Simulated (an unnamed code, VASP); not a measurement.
**Cross-check of CsO (Immm) between VASP and the unnamed code**

Aim: how closely do two programs agree when they are given the same cell, functional and k mesh? The cell is taken from a series of runs on this material, whose earlier steps may have relaxed, scaled, displaced or heated it; both programs get it as it stands.

Main program and level: unnamed code; plane waves, with VASP 6.6.1 beside it; HSE06.

### Step 1. The structure

It takes space group Immm (No. 71, orthorhombic). Conventional cell: a = 4.272 Å, b = 6.362 Å, c = 7.439 Å, α = 90.00°, β = 90.00°, γ = 90.00°. Nearest to Cs lie 6 O at 2.90 to 3.09 Å. Nearest to O lie 1 O at 1.48 Å and 6 Cs at 2.90 to 3.09 Å. Farther neighbours and most contacts between anions are not listed.

As a file:

```cif
data_structure
_symmetry_space_group_name_H-M 'Immm'
_symmetry_Int_Tables_number 71
_cell_length_a 4.2717
_cell_length_b 6.3624
_cell_length_c 7.4390
_cell_angle_alpha 90.000
_cell_angle_beta 90.000
_cell_angle_gamma 90.000
_cell_volume 202.18
loop_
_atom_site_label
_atom_site_type_symbol
_atom_site_symmetry_multiplicity
_atom_site_Wyckoff_symbol
_atom_site_fract_x
_atom_site_fract_y
_atom_site_fract_z
_atom_site_occupancy
Cs1 Cs 4 i 0.00000 0.00000 0.25474 1
O1 O 4 g 0.50000 0.11640 0.50000 1
```

### Step 2. VASP: single point, HSE06

A single point takes one fixed geometry, so differences don't come from the geometry; what else differs is listed under the comparison.

Lines of VASP's logs that name or quote its potential files are left out.

The run reads the wave functions of an earlier VASP run, which isn't shown here.

Contents of INCAR:

```
SYSTEM = CsO
PREC = Accurate
ENCUT = 520
EDIFF = 1E-06
NELM = 100
ISMEAR = -1
SIGMA = 0.01
LREAL = .FALSE.
ALGO = Normal
LHFCALC = .TRUE.
AEXX = 0.25
GGA = PE
HFSCREEN = 0.208
LASPH = .TRUE.
NBANDS = 21
PRECFOCK = Fast
LORBIT = 11
LWAVE = .FALSE.
LCHARG = .FALSE.
KPAR = 8
ISIF = 2
```

Contents of POSCAR:

```
CsO
1.0
   -2.1358289630      3.1812160040      3.7195110088
    2.1358289630     -3.1812160040      3.7195110088
    2.1358289630      3.1812160040     -3.7195110088
Cs O
2 2
Direct
    0.2547412600      0.2547412600      0.0000000000
    0.7452587400      0.7452587400      0.0000000000
    0.6164023670      0.0000000000      0.6164023670
    0.3835976330      0.0000000000      0.3835976330
```

Contents of KPOINTS:

```
Automatic mesh
0
Gamma
5 5 5
0 0 0
```

The projector-augmented-wave data sets are Cs_sv and O (PBE family, release 64).

Run with:

```console
$ mpirun -np 8 vasp_std
```

Numbers of over 12 decimals in the logs are rounded to 6 here.

Log:

```text
[banner, memory and clock lines left out]
running    8 mpi-ranks, on    1 nodes
 distrk:  each k-point on    1 cores,    8 groups
 distr:  one band on    1 cores,    1 groups

 POSCAR found type information on POSCAR CsO
 POSCAR found :  2 types and       4 ions
|                                                                             |
|           W    W    AA    RRRRR   N    N  II  N    N   GGGG   !!!           |
|           W    W   A  A   R    R  NN   N  II  NN   N  G    G  !!!           |
|           W    W  A    A  R    R  N N  N  II  N N  N  G       !!!           |
|           W WW W  AAAAAA  RRRRR   N  N N  II  N  N N  G  GGG   !            |
|           WW  WW  A    A  R   R   N   NN  II  N   NN  G    G                |
|           W    W  A    A  R    R  N    N  II  N    N   GGGG   !!!           |
|                                                                             |
|     For optimal performance we recommend to set                             |
|       NCORE = 2 up to number-of-cores-per-socket                            |
|     NCORE specifies how many cores store one orbital (NPAR=cpu/NCORE).      |
|     This setting can greatly improve the performance of VASP for DFT.       |
|     The default, NCORE=1 might be grossly inefficient on modern             |
|     multi-core architectures or massively parallel machines. Do your        |
|     Unfortunately you need to use the default for GW and RPA                |
|     calculations (for HF NCORE is supported but not extensively tested      |
|     yet).                                                                   |
|                                                                             |

 LDA part: xc-table for (Slater+PW92), standard interpolation
 found WAVECAR, reading the header
 POSCAR, INCAR and KPOINTS ok, starting setup
 FFT: planning ... GRIDC
 FFT: planning ... GRID_SOFT
 FFT: planning ... GRID
 reading WAVECAR
 the WAVECAR file was read successfully
 initial charge from wavefunction
 entering main loop
       N       E                     dE             d eps       ncg     rms          rms(c)
DAV:   1    -0.198149025458E+02   -0.19815E+02   -0.12118E+00  1289   0.840E+00    0.149E+00
DAV:   2    -0.198162458963E+02   -0.13434E-02   -0.63317E-02  1391   0.184E+00    0.982E-01
DAV:   3    -0.198110551872E+02    0.51907E-02   -0.14322E-02  1379   0.789E-01    0.614E-01
DAV:   4    -0.198103565739E+02    0.69861E-03   -0.29848E-03  1412   0.341E-01    0.360E-01
DAV:   5    -0.198099305896E+02    0.42598E-03   -0.38241E-04  1324   0.154E-01    0.203E-01
DAV:   6    -0.198098160627E+02    0.11453E-03   -0.12805E-04  1339   0.914E-02    0.116E-01
DAV:   7    -0.198097824987E+02    0.33564E-04   -0.25187E-05  1324   0.437E-02    0.692E-02
DAV:   8    -0.198097757198E+02    0.67789E-05   -0.14898E-05  1314   0.279E-02    0.411E-02
DAV:   9    -0.198097767948E+02   -0.10750E-05   -0.43937E-06  1309   0.155E-02    0.242E-02
DAV:  10    -0.198097786906E+02   -0.18958E-05   -0.12529E-06  1083   0.910E-03    0.145E-02
DAV:  11    -0.198097802450E+02   -0.15544E-05   -0.64239E-07  1098   0.682E-03    0.859E-03
DAV:  12    -0.198097813020E+02   -0.10571E-05   -0.28580E-07  1058   0.432E-03    0.512E-03
DAV:  13    -0.198097819596E+02   -0.65753E-06   -0.13334E-07   998   0.277E-03
   1 F= -.19809782E+02 E0= -.19809782E+02  d E =-.132633E-12
```

From OUTCAR (step 2):

```text
ion  position               nearest neighbor table
   1  0.255  0.255  0.000-
   2  0.745  0.745  0.000-
   3  0.616  0.000  0.616-   4 1.48
   4  0.384  0.000  0.384-   3 1.48

  LATTYP: Found a body centered orthorhombic cell.
 ALAT       =     4.2716579260
 B/A-ratio  =     1.4894526009
 C/A-ratio  =     1.7414835519

 Subroutine GETGRP returns: Found  8 space group operations
 (whereof  8 operations were pure point group operations)

The static configuration has the point symmetry D_2h.

 Found     27 irreducible k-points:

   k-points           NKPTS =     27   k-points in BZ     NKDIM =    125   number of bands    NBANDS=     21

   dimension x,y,z NGX =    40 NGY =   40 NGZ =   40
   dimension x,y,z NGXF=    80 NGYF=   80 NGZF=   80

   ENCUT  =  520.0 eV  38.22 Ry    6.18 a.u.   9.93  9.93  9.93*2*pi/ulx,y,z

   NELECT =      30.0000    total number of electrons

 k-points in reciprocal lattice and weights: Automatic mesh
   0.00000000  0.00000000  0.00000000       0.008
   0.20000000  0.00000000 -0.00000000       0.032
   0.40000000  0.00000000  0.00000000       0.032
   0.00000000  0.20000000 -0.00000000       0.032
   0.20000000  0.20000000 -0.00000000       0.064
   0.40000000  0.20000000  0.00000000       0.064
  -0.40000000  0.20000000 -0.00000000       0.064
  -0.20000000  0.20000000 -0.00000000       0.032
   0.00000000  0.40000000 -0.00000000       0.032
[...]
0.40000000 -0.40000000  0.40000000       0.016
  -0.40000000 -0.40000000  0.40000000       0.016

  exchange ACFDT corr.  =         0.00000000  see jH, gK, PRB 81, 115126

 average (electrostatic) potential at core
       1 -43.9339       2 -43.9339       3 -66.2507       4 -66.2507

 E-fermi :   1.9139

 k-point     1 :       0.0000    0.0000    0.0000
  band No.  band energies     occupation
    ...
     11      -3.5661      2.00000
     12      -2.6032      2.00000
     13      -2.5388      2.00000
     14       0.8968      2.00000
     15       1.6725      2.00000
     16       4.9998      0.00000
     17       5.4116      0.00000
     18       5.9523      0.00000
     19       7.3355      0.00000
     20       8.3859      0.00000
    ...

 k-point     2 :       0.2000    0.0000   -0.0000
  band No.  band energies     occupation
    ...
     11      -3.5037      2.00000
     12      -2.5503      2.00000
     13      -2.5231      2.00000
     14       0.9658      2.00000
     15       1.5012      2.00000
     16       5.0920      0.00000
     17       6.0815      0.00000
     18       6.4967      0.00000
     19       7.3999      0.00000
     20       8.5779      0.00000
    ...

 k-point     3 :       0.4000    0.0000    0.0000
  band No.  band energies     occupation
    ...
     11      -3.4414      2.00000
     12      -2.5648      2.00000
     13      -2.3892      2.00000
     14       1.0713      2.00000
     15       1.2274      2.00000
     16       5.5798      0.00000
     17       6.8451      0.00000
     18       7.4522      0.00000
     19       7.8590      0.00000
     20       8.7988      0.00000
    ...

  Total        1.0280704      0.9615728      1.0817896      0.0000000      0.0000000      0.0000000
  in kB       16.2940098     15.2400809     17.1454119      0.0000000      0.0000000      0.0000000
  external PRESSURE =      16.2265009 kB  Pullay stress =       0.0000000 kB

  energy-cutoff  :      520.00
  volume of cell :      101.09
      direct lattice vectors                 reciprocal lattice vectors
    -2.135828963  3.181216004  3.719511009     0.000000000  0.157172603  0.134426272
     2.135828963 -3.181216004  3.719511009     0.234101142  0.000000000  0.134426272
     2.135828963  3.181216004 -3.719511009     0.234101142  0.157172603  0.000000000

 POSITION                                       TOTAL-FORCE (eV/Angst)
 -----------------------------------------------------------------------------------
      0.00000      0.00000      1.89503         0.000000     -0.000000     -0.068639
      0.00000      0.00000      5.54400         0.000000     -0.000000      0.068639
      0.00000      3.92182      0.00000        -0.000000      0.023982      0.000000
      0.00000      2.44061      0.00000        -0.000000     -0.023982      0.000000
 -----------------------------------------------------------------------------------
    total drift:                               -0.000000      0.000000      0.000000

  FREE ENERGIE OF THE ION-ELECTRON SYSTEM (eV)
  ---------------------------------------------------
  free  energy   TOTEN  =       -19.8097819596 eV

  energy  without entropy=      -19.8097819596  energy(sigma->0) =      -19.80978196

 total charge
# of ion       s       p       d       tot
------------------------------------------
    1        2.140   4.729   0.063   6.932
    2        2.140   4.729   0.063   6.932
    3        1.576   3.350   0.000   4.926
    4        1.576   3.350   0.000   4.926
--------------------------------------------------
tot          7.432  16.158   0.127  23.717

[... 3 further parts left out ...]
```

The run ends at a pressure of 1.62 GPa, with forces up to 0.069 eV/Å.

[end of part 1 of 2]

[Lines on the potential files, build, host, timing and source positions are cut from VASP's logs without a mark.]

[Logs are printed without paths, hosts, clocks, repeated set-up lines and the standing remarks that a program may print on its own settings, such as how far it seeks lower states.]

[Hosts, paths, dates, database ids (printed as entryN), source tags and the programs' standing remarks are cut or masked in the printed files.]

[VASP runs that did not converge can be left out without a line of their own.]
